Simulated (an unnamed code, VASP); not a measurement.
# Si56CO97 (amorphous SiO1.7): VASP beside the unnamed code

Wanted: the spread between two codes on one cell, functional and k mesh. Of the first pair: The structure shown is the start of the unnamed-code relaxation below; VASP solves that cell, so the two are compared at the walk's first step.

Program: the unnamed code. Level of theory: plane waves, with VASP 6.6.1 beside it; PBE. Results are calculated unless marked as measured.

## Step 1: Set-up

The cell holds 154 atoms: 56 Si, 1 C and 97 O. Cell: a = 13.312 Å, b = 13.312 Å, c = 13.312 Å, α = 90.0°, β = 90.0°, γ = 90.0°. It derives from Si57O97 (amorphous SiO1.7). As first built, before any earlier steps moved the atoms or strained the cell (in the runner's words): 154 atoms (57 Si, 97 O) placed at random at 2.22 g/cm^3, melted at 5000 K for 10 ps at fixed volume with the Tersoff Si-O potential (Munetoh et al., Comput. Mater. Sci. 39, 334 (2007)). Quenched from 5000 K to 100 K at 30 K/ps and fixed volume, held 5 ps. Nearest the centre at fractional (0.481, 0.090, 0.866): C57 at 0.00 Å, O101 at 1.68 Å, O118 at 1.72 Å, O145 at 2.35 Å, O136 at 2.50 Å, Si56 at 2.69 Å, Si46 at 2.69 Å, Si16 at 3.11 Å.

## Step 2: unnamed code: relaxation, PBE

The unnamed code runs on its default PAW (the set named soft_2) files.

The two programs are compared at the cell with which this relaxation starts, whose forces are those of its first step.

The input, input.yaml:

```yaml
crystal:
  lattice:
    - [13.3125, 0.0, 0.0]
    - [0.0, 13.3125, 0.0]
    - [0.0, 0.0, 13.3125]
  atoms:
    - { symbol: Si, position: [0.1709, 0.22928, 0.91398] }
    - { symbol: Si, position: [0.89199, 0.24842, 0.7411] }
    - { symbol: Si, position: [0.73895, 0.01982, 0.15602] }
[... 1 atom line left out ...]
    - { symbol: Si, position: [0.57137, 0.14469, 0.63798] }
[... 2 atom lines left out ...]
    - { symbol: Si, position: [0.30828, 0.08079, 0.0657] }
[... 1 atom line left out ...]
    - { symbol: Si, position: [0.31976, 0.4219, 0.8856] }
[... 3 atom lines left out ...]
    - { symbol: Si, position: [0.55056, 0.41861, 0.83376] }
    - { symbol: Si, position: [0.66973, 0.34517, 0.124] }
    - { symbol: Si, position: [0.34487, 0.9009, 0.84816] }
    - { symbol: Si, position: [0.51553, 0.95796, 0.24306] }
[... 1 atom line left out ...]
    - { symbol: Si, position: [0.72517, 0.10331, 0.81578] }
[... 4 atom lines left out ...]
    - { symbol: Si, position: [0.26685, 0.90115, 0.07815] }
[... 1 atom line left out ...]
    - { symbol: C, position: [0.48083, 0.09011, 0.86638] }
[... 3 atom lines left out ...]
    - { symbol: Si, position: [0.39686, 0.67474, 0.5533] }
[... 2 atom lines left out ...]
    - { symbol: Si, position: [0.61891, 0.54017, 0.02994] }
[... 6 atom lines left out ...]
    - { symbol: Si, position: [0.60214, 0.73251, 0.44074] }
[... 1 atom line left out ...]
    - { symbol: Si, position: [0.20187, 0.14086, 0.26231] }
[... 3 atom lines left out ...]
    - { symbol: Si, position: [0.93298, 0.94716, 0.04118] }
[... 9 atom lines left out ...]
    - { symbol: Si, position: [0.48366, 0.59809, 0.33492] }
    - { symbol: Si, position: [0.62541, 0.22193, 0.9167] }
[... 4 atom lines left out ...]
    - { symbol: O, position: [0.25086, 0.13705, 0.97439] }
    - { symbol: O, position: [0.60627, 0.30967, 0.83045] }
[... 1 atom line left out ...]
    - { symbol: O, position: [0.4098, 0.68046, 0.96208] }
[... 9 atom lines left out ...]
    - { symbol: O, position: [0.44079, 0.82658, 0.8352] }
    - { symbol: O, position: [0.66349, 0.27911, 0.02053] }
[... 13 atom lines left out ...]
    - { symbol: O, position: [0.292, 0.12711, 0.18041] }
[... 3 atom lines left out ...]
    - { symbol: O, position: [0.57256, 0.47896, 0.73034] }
[... 6 atom lines left out ...]
    - { symbol: O, position: [0.38068, 0.01873, 0.8378] }
    - { symbol: O, position: [0.56091, 0.33083, 0.17968] }
    - { symbol: O, position: [0.49138, 0.37162, 0.56215] }
[... 2 atom lines left out ...]
    - { symbol: O, position: [0.27125, 0.88539, 0.74732] }
[... 1 atom line left out ...]
    - { symbol: O, position: [0.78007, 0.2026, 0.75693] }
[... 4 atom lines left out ...]
    - { symbol: O, position: [0.26587, 0.31564, 0.90978] }
[... 2 atom lines left out ...]
    - { symbol: O, position: [0.76981, 0.99086, 0.62877] }
    - { symbol: O, position: [0.51038, 0.923, 0.11946] }
    - { symbol: O, position: [0.55102, 0.99984, 0.9272] }
[... 4 atom lines left out ...]
    - { symbol: O, position: [0.59724, 0.48138, 0.92564] }
    - { symbol: O, position: [0.28803, 0.8739, 0.95583] }
    - { symbol: O, position: [0.81789, 0.96643, 0.08108] }
[... 1 atom line left out ...]
    - { symbol: O, position: [0.35779, 0.05711, 0.47146] }
[... 4 atom lines left out ...]
    - { symbol: O, position: [0.43096, 0.3973, 0.84096] }
[... 3 atom lines left out ...]
    - { symbol: O, position: [0.43475, 0.09318, 0.04842] }
[... 2 atom lines left out ...]
    - { symbol: O, position: [0.64116, 0.06198, 0.0945] }
[... 5 atom lines left out ...]
    - { symbol: O, position: [0.60969, 0.09328, 0.7454] }
    - { symbol: O, position: [0.66771, 0.14719, 0.56049] }
[... 4 atom lines left out ...]
    - { symbol: O, position: [0.15072, 0.15545, 0.80367] }
[... 2 atom lines left out ...]
    - { symbol: O, position: [0.76323, 0.79576, 0.61867] }
kpoints:
  mp_grid: { grid: [1, 1, 1] }
hamiltonian:
  xc: pbe
scf:
  occupations: { method: fermi_dirac, width: 0.025 }
output:
  forces: true
  eigenvalues: true
relax:
  f_tol: 0.05
  max_steps: 90
```

On the command line:

```bash
dft run input.yaml --threads 4 --pin off --max-ram 8192MiB --backend cpu --events-out ev --progress --plain --runs-dir out
```

Numbers of over 12 decimals in the logs are rounded to 6 here.

The log of the run:

```text
Engine: dft, aarch64-unknown-linux-gnu
Pseudopotentials: kind: paw
Pseudopotential: Si, paw, valence charge 4, recommended cutoff 420 eV (normal), Si.paw
Pseudopotential: C, paw, valence charge 4, recommended cutoff 420 eV (normal), C.paw
Pseudopotential: O, paw, valence charge 6, recommended cutoff 420 eV (normal), O.paw
Functional definition: PBE
  parameter kappa = 0.804
  parameter beta = 0.066725
  exchange = pbe_x(kappa = kappa, mu = beta*pi^2/3)
  correlation = pbe_c(beta = beta)
Crystal: 154 atoms, lattice volume = 2359.277 Å³
Basis set: ecut = 420 eV, 46297 PW (Γ), exchange–correlation on 180×180×180 points (8 copies of the dense FFT grid, shifted against one another)
Bands: 559, of which v1, the nominal top of the filled ones, is band 405 counted from 1 (404 counted from 0)
Symmetry: 1 space group operations
Space group: P1 (ITA 1), of the structure as read, at distance tolerance 1.3e-4 Å
k-points: 1
Non-local potential: Si, projectors of the file, l = 0: 2, l = 1: 2, l = 2: 2
Non-local potential: C, projectors of the file, l = 0: 2, l = 1: 2, l = 2: 1
Non-local potential: O, projectors of the file, l = 0: 2, l = 1: 2, l = 2: 1
PAW form: soft (Blöchl's): semilocal exchange-correlation on the pseudo side does not see the compensation charge
PAW one-centre angular grid: Si, 110 points (default); XC on 64 Gauss nodes
PAW one-centre angular grid: C, 110 points (default); XC on 64 Gauss nodes
PAW one-centre angular grid: O, 110 points (default); XC on 64 Gauss nodes
Initial density: superposition of atomic densities (neutral atoms: chi_scale 0, normalization atom), corrected by the library's trained network
Initial wavefunctions: pseudopotential atomic-orbital guess
Functional: x = pbe(κ = 0.804, μ = 0.219515), c = pbe(β = 0.066725)
SCF iter   1: F=—  HF=-91019.371429 eV  |F-HF|=—  |Δ(HF+E_count)|=         —  Δρ=5.70e-3  dr2=3.00e0  ethr=1.77e-3  ⟨swp⟩=6.0  Hψ=2666  notcnv=0  defer=82
preconditioner: auto → Resta (q_TF=auto, 2.283 Å⁻¹)  ε∞=3.1  [insulator: Δε(μ)=0.333 eV  Ē_g=15.154 eV  σ=0.025 eV  W_gap=1.00  n_scr=460 (ndim 8)  ℏωp=21.8 eV  f_vac=0.196  D(μ)=0.20/eV (n_scr^D=0)  ε∞_Penn≈3.1]
SCF iter   2: F=—  HF=-91020.203856 eV  |F-HF|=—  |Δ(HF+E_count)|=   8.32e-1  Δρ=9.86e-3  dr2=1.28e1  ethr=3.70e-4  ⟨swp⟩=3.0  Hψ=661  notcnv=0  defer=145  recentre
SCF iter   3: F=—  HF=-91019.128057 eV  |F-HF|=—  |Δ(HF+E_count)|=    1.08e0  Δρ=4.11e-3  dr2=1.88e0  ethr=3.70e-4  ⟨swp⟩=2.0  Hψ=637  notcnv=0  defer=145
SCF iter   4: F=—  HF=-91019.157495 eV  |F-HF|=—  |Δ(HF+E_count)|=   2.94e-2  Δρ=7.88e-3  dr2=7.38e0  ethr=2.33e-4  ⟨swp⟩=1.0  Hψ=643  notcnv=0  defer=145  recentre
SCF iter   5: F=—  HF=-91019.015561 eV  |F-HF|=—  |Δ(HF+E_count)|=   1.42e-1  Δρ=2.29e-3  dr2=5.76e-1  ethr=2.33e-4  ⟨swp⟩=2.0  Hψ=424  notcnv=0  defer=145
SCF iter   6: F=—  HF=-91018.982210 eV  |F-HF|=—  |Δ(HF+E_count)|=   3.34e-2  Δρ=1.21e-3  dr2=1.36e-1  ethr=7.12e-5  ⟨swp⟩=4.0  Hψ=435  notcnv=0  defer=145
SCF iter   7: F=—  HF=-91019.000103 eV  |F-HF|=—  |Δ(HF+E_count)|=   1.79e-2  Δρ=2.70e-3  dr2=9.60e-1  ethr=1.68e-5  ⟨swp⟩=3.0  Hψ=645  notcnv=0  defer=144  recentre
SCF iter   8: F=—  HF=-91018.979207 eV  |F-HF|=—  |Δ(HF+E_count)|=   2.09e-2  Δρ=5.11e-4  dr2=2.11e-2  ethr=1.68e-5  ⟨swp⟩=2.0  Hψ=416  notcnv=0  defer=144
SCF iter   9: F=—  HF=-91018.980902 eV  |F-HF|=—  |Δ(HF+E_count)|=   1.70e-3  Δρ=8.95e-4  dr2=1.05e-1  ethr=2.60e-6  ⟨swp⟩=1.0  Hψ=415  notcnv=0  defer=144
SCF iter  10: F=—  HF=-91018.979606 eV  |F-HF|=—  |Δ(HF+E_count)|=   1.30e-3  Δρ=3.85e-4  dr2=2.14e-2  ethr=2.60e-6  ⟨swp⟩=2.0  Hψ=416  notcnv=0  defer=144
SCF iter  11: F=—  HF=-91018.979335 eV  |F-HF|=—  |Δ(HF+E_count)|=   2.71e-4  Δρ=1.14e-4  dr2=1.75e-3  ethr=2.60e-6  ⟨swp⟩=1.0  Hψ=559  notcnv=0  defer=144
SCF iter  12: F=—  HF=-91018.979318 eV  |F-HF|=—  |Δ(HF+E_count)|=   1.77e-5  Δρ=7.02e-5  dr2=6.43e-4  ethr=2.16e-7  ⟨swp⟩=1.0  Hψ=415  notcnv=0  defer=144
SCF iter  13: F=-91018.979283 eV  HF=-91018.979309 eV  |F-HF|=2.61e-5  |Δ(HF+E_count)|=   8.39e-6  Δρ=1.47e-5  dr2=2.95e-5  ethr=7.72e-9  ⟨swp⟩=13.0  Hψ=3146  notcnv=0
SCF 1 converged in 13 iterations: F = -91018.979283 eV  dr2 = 2.95e-5
  greatest PAW one-centre occupation: 0.871 electrons in one spin orbital (limit 2), on the O atom at site 116 (counted from 0), in its partial waves of l = 0
relax step   1: F+E_penalty+E_count = -91018.97928298 eV  Δ(F+E_penalty+E_count) = +0.000e0 eV  max|allowed force component| = 4.975e0 eV/Å  Δτ_max = 0.0000 Å  (13 SCF iters, dr2 threshold 6.25e-5 eV, accepted)
Initial density: handed on by an earlier stage of this run
Initial wavefunctions: those handed on with the density
iter 1 solved again at ethr=1.22e-4 eV; its pass at ethr=3.10e-3 eV (dr2=9.89e-1 eV) is discarded
SCF iter   1: F=—  HF=-91020.226382 eV  |F-HF|=—  |Δ(HF+E_count)|=         —  Δρ=6.37e-3  dr2=1.01e0  ethr=1.22e-4  ⟨swp⟩=2.0  Hψ=1671  notcnv=0  defer=143
[...]
- { symbol: Si, position: [0.823472, 0.889550, 0.673668] }
    - { symbol: Si, position: [0.272696, 0.365046, 0.315077] }
    - { symbol: Si, position: [0.271363, 0.975727, 0.425202] }
    - { symbol: Si, position: [0.369779, 0.806054, 0.283191] }
    - { symbol: Si, position: [0.971432, 0.918654, 0.362716] }
    - { symbol: Si, position: [0.904580, 0.480211, 0.981331] }
    - { symbol: Si, position: [0.165725, 0.509345, 0.727433] }
    - { symbol: Si, position: [0.105898, 0.222044, 0.546632] }
    - { symbol: Si, position: [0.482808, 0.600476, 0.334474] }
    - { symbol: Si, position: [0.630723, 0.216824, 0.916621] }
    - { symbol: O, position: [0.981988, 0.765206, 0.802458] }
    - { symbol: O, position: [0.000256253, 0.658950, 0.429554] }
    - { symbol: O, position: [0.485740, 0.739714, 0.494207] }
    - { symbol: O, position: [0.076847, 0.431174, 0.757313] }
    - { symbol: O, position: [0.252722, 0.135637, 0.974501] }
    - { symbol: O, position: [0.592699, 0.299958, 0.833796] }
    - { symbol: O, position: [0.864025, 0.388417, 0.464896] }
    - { symbol: O, position: [0.407481, 0.679794, 0.962242] }
    - { symbol: O, position: [0.013200, 0.726769, 0.137814] }
    - { symbol: O, position: [0.931507, 0.226339, 0.129626] }
    - { symbol: O, position: [0.256109, 0.496047, 0.808483] }
    - { symbol: O, position: [0.947646, 0.036741, 0.343895] }
    - { symbol: O, position: [0.683716, 0.463365, 0.101008] }
    - { symbol: O, position: [0.321290, 0.607319, 0.136933] }
    - { symbol: O, position: [0.866736, 0.128253, 0.505574] }
    - { symbol: O, position: [0.935899, 0.309304, 0.838002] }
    - { symbol: O, position: [0.541726, 0.649129, 0.813526] }
    - { symbol: O, position: [0.436898, 0.813828, 0.825473] }
    - { symbol: O, position: [0.662798, 0.274906, 0.020917] }
    - { symbol: O, position: [0.032690, 0.874371, 0.266900] }
    - { symbol: O, position: [0.711493, 0.934740, 0.241592] }
    - { symbol: O, position: [0.119460, 0.820089, 0.645582] }
    - { symbol: O, position: [0.338527, 0.487427, 0.988767] }
    - { symbol: O, position: [0.210026, 0.485678, 0.614002] }
[...]
- { symbol: O, position: [0.731948, 0.012528, 0.424694] }
    - { symbol: O, position: [0.817020, 0.632602, 0.518350] }
    - { symbol: O, position: [0.479137, 0.856379, 0.305148] }
    - { symbol: O, position: [0.391475, 0.684586, 0.311088] }
    - { symbol: O, position: [0.152166, 0.154318, 0.803376] }
    - { symbol: O, position: [0.858685, 0.865753, 0.370980] }
    - { symbol: O, position: [0.055058, 0.335390, 0.539704] }
    - { symbol: O, position: [0.761154, 0.796443, 0.621359] }
```

The job ended after 14 min (4 threads of Arm Neoverse V1, shared host; peak memory 3.5 GiB).

Reading the cycles: dr2 is the Hartree energy of the density residual (eV), the measure of convergence; HF is the Harris–Foulkes estimate of the energy, which meets the free energy F at convergence.

## Step 3: VASP: single point, PBE, start cell, pair 1

The same cell, functional, mesh and smearing now go to VASP, with its own data sets.

Lines of VASP's logs that name or quote its potential files are left out.

The input, INCAR:

```
SYSTEM = Si56CO97
PREC = Accurate
ENCUT = 520
EDIFF = 1E-06
NELM = 120
ISMEAR = -1
SIGMA = 0.025
LREAL = Auto
ALGO = Normal
GGA = PE
NBANDS = 512
LORBIT = 11
LWAVE = .FALSE.
LCHARG = .FALSE.
ISIF = 2
LASPH = .TRUE.
GGA_COMPAT = .FALSE.
```

The input, POSCAR:

```
Si56CO97
1.0
   13.3125000000      0.0000000000      0.0000000000
    0.0000000000     13.3125000000      0.0000000000
    0.0000000000      0.0000000000     13.3125000000
Si C O
56 1 97
Direct
    0.1708995305      0.2292807512      0.9139830986
    0.8919887324      0.2484206573      0.7411004695
    0.7389521127      0.0198234742      0.1560187793
[... 1 atom line left out ...]
    0.5713727700      0.1446910798      0.6379793427
[... 2 atom lines left out ...]
    0.3082816901      0.0807887324      0.0656976526
[... 1 atom line left out ...]
    0.3197596244      0.4218967136      0.8856037559
[... 3 atom lines left out ...]
    0.5505577465      0.4186065728      0.8337577465
    0.6697314554      0.3451718310      0.1240037559
    0.3448713615      0.9008976526      0.8481577465
    0.5155305164      0.9579568075      0.2430572770
[... 1 atom line left out ...]
    0.7251680751      0.1033089202      0.8157821596
[... 4 atom lines left out ...]
    0.2668469484      0.9011530516      0.0781521127
[... 1 atom line left out ...]
    0.4473314554      0.2772431925      0.6319173709
[... 3 atom lines left out ...]
    0.3475305164      0.1736488263      0.5162892019
[... 2 atom lines left out ...]
    0.2478497653      0.8500732394      0.6333295775
[... 6 atom lines left out ...]
    0.6827117371      0.7619079812      0.9743023474
[... 1 atom line left out ...]
    0.5024375587      0.7374272300      0.8967436620
[... 3 atom lines left out ...]
    0.5357971831      0.0183812207      0.0472788732
[... 9 atom lines left out ...]
    0.6254122066      0.2219267606      0.9167023474
    0.4808262911      0.0901107981      0.8663812207
[... 4 atom lines left out ...]
    0.2508619718      0.1370516432      0.9743924883
    0.6062723005      0.3096713615      0.8304525822
[... 1 atom line left out ...]
    0.4098028169      0.6804582160      0.9620807512
[... 9 atom lines left out ...]
    0.4407887324      0.8265765258      0.8352000000
    0.6634892019      0.2791136150      0.0205295775
[... 13 atom lines left out ...]
    0.2919962441      0.1271136150      0.1804093897
[... 3 atom lines left out ...]
    0.5725596244      0.4789633803      0.7303436620
[... 6 atom lines left out ...]
    0.3806798122      0.0187267606      0.8377990610
    0.5609089202      0.3308319249      0.1796807512
    0.4913802817      0.3716206573      0.5621483568
[... 2 atom lines left out ...]
    0.2712488263      0.8853934272      0.7473201878
[... 1 atom line left out ...]
    0.7800713615      0.2025990610      0.7569276995
[... 4 atom lines left out ...]
    0.2658704225      0.3156431925      0.9097765258
[... 2 atom lines left out ...]
    0.7698103286      0.9908582160      0.6287699531
    0.5103774648      0.9229971831      0.1194591549
    0.5510234742      0.9998422535      0.9271962441
[... 4 atom lines left out ...]
    0.5972431925      0.4813821596      0.9256413146
    0.2880300469      0.8739004695      0.9558309859
    0.8178929577      0.9664300469      0.0810816901
[... 1 atom line left out ...]
    0.3577915493      0.0571117371      0.4714591549
[... 4 atom lines left out ...]
    0.4309633803      0.3973032864      0.8409615023
[... 3 atom lines left out ...]
    0.4347492958      0.0931830986      0.0484206573
[... 2 atom lines left out ...]
    0.6411568075      0.0619793427      0.0944976526
[... 5 atom lines left out ...]
    0.6096901408      0.0932807512      0.7453971831
    0.6677107981      0.1471924883      0.5604882629
[... 4 atom lines left out ...]
    0.1507230047      0.1554478873      0.8036732394
[... 2 atom lines left out ...]
    0.7632300469      0.7957633803      0.6186666667
```

The input, KPOINTS:

```
Automatic mesh
0
Gamma
1 1 1
0 0 0
```

The projector-augmented-wave data sets are Si, C and O (PBE family, release 64).

On the command line:

```bash
export OMP_NUM_THREADS=3
mpirun -np 1 vasp_gam
```

The log of the run:

```text
[banner, memory and clock lines left out]
running    1 mpi-ranks, on    1 nodes
[...]
Offloading initialized ...    1 GPUs detected
[...]
LDA part: xc-table for (Slater+PW92), standard interpolation
 POSCAR, INCAR and KPOINTS ok, starting setup
[...]
entering main loop
       N       E                     dE             d eps       ncg     rms          rms(c)
DAV:   1     0.739006600286E+04    0.73901E+04   -0.46453E+05  1056   0.152E+03
DAV:   2    -0.571621392990E+03   -0.79617E+04   -0.76952E+04  1272   0.364E+02
DAV:   3    -0.129463027019E+04   -0.72301E+03   -0.71707E+03  1208   0.117E+02
DAV:   4    -0.131178422687E+04   -0.17154E+02   -0.17061E+02  1208   0.192E+01
[...]
DAV:  34    -0.115705407487E+04    0.11559E-05   -0.36546E-06   760   0.236E-03    0.138E-02
DAV:  35    -0.115705407341E+04    0.14548E-05   -0.17266E-05   832   0.422E-03    0.579E-03
DAV:  36    -0.115705407376E+04   -0.35221E-06   -0.33646E-06   944   0.262E-03
   1 F= -.11570541E+04 E0= -.11570228E+04  d E =-.624671E-01
```

OUTCAR, selected parts (step 3):

```text
  Total      -31.6934521    -29.5014877    -31.5771729      6.6153804     18.2929247     -8.0568364
  in kB      -21.5229237    -20.0343675    -21.4439588      4.4924841     12.4226676     -5.4713723
  external PRESSURE =     -21.0004167 kB  Pullay stress =       0.0000000 kB

  FREE ENERGIE OF THE ION-ELECTRON SYSTEM (eV)
  ---------------------------------------------------
  free  energy   TOTEN  =     -1157.0540737627 eV

  energy  without entropy=    -1156.9916066922  energy(sigma->0) =    -1157.02284023

[... 3 further parts left out ...]
[key lines of the parts left out:]
E-fermi :   3.4274
```

The gap is under twice the smearing width, so the edge states are partly filled and the run can't tell a small gap from a semimetal.

## Step 4: Side by side

Known differences besides the potentials themselves: the cutoff is 420 eV in the unnamed code and 520 eV in VASP (PREC = Accurate, projectors in real space). Total energies have different zeros and are not compared.

Forces on 9 of the 154 atoms, those with the largest forces and the largest differences (eV/Å; atoms numbered as in POSCAR):

| atom | unnamed code x, y, z | VASP x, y, z |
| --- | --- | --- |
| Si5 | 0.411, -0.280, 0.441 | 0.337, -0.240, 0.413 |
| Si21 | 0.027, 0.037, 0.014 | -0.035, 0.055, -0.020 |
| Si43 | 0.038, 0.045, -0.058 | 0.030, 0.042, 0.016 |
| Si46 | -0.939, 0.680, -0.502 | -0.928, 0.719, -0.499 |
| Si56 | 0.180, 0.694, 0.345 | 0.195, 0.632, 0.335 |
| C57 | -1.251, -4.975, 0.883 | -1.252, -4.952, 0.848 |
| O101 | 2.491, 2.552, 0.514 | 2.514, 2.596, 0.515 |
| O118 | -1.249, 1.797, -1.778 | -1.233, 1.777, -1.836 |
| O145 | 0.249, 0.309, -0.506 | 0.261, 0.295, -0.453 |

The forces differ by 20 meV/Å r.m.s., which is 5.9 % of the r.m.s. force of 0.341 eV/Å (both taken over all components).

## Step 5: unnamed code: relaxation, PBE

This run makes the geometry at which the two programs are then compared.

The structure compared here is the end of the unnamed-code relaxation.

This is the run of step 2 again, met here at its other cell.

(Continued in part 2 of 2.)

[Lines on the potential files, build, host, timing and source positions are cut from VASP's logs without a mark.]

[Logs are printed without paths, hosts, clocks, repeated set-up lines and the standing remarks that a program may print on its own settings, such as how far it seeks lower states.]

[Hosts, paths, dates, database ids (printed as entryN), source tags and the programs' standing remarks are cut or masked in the printed files.]

[VASP runs that did not converge can be left out without a line of their own.]
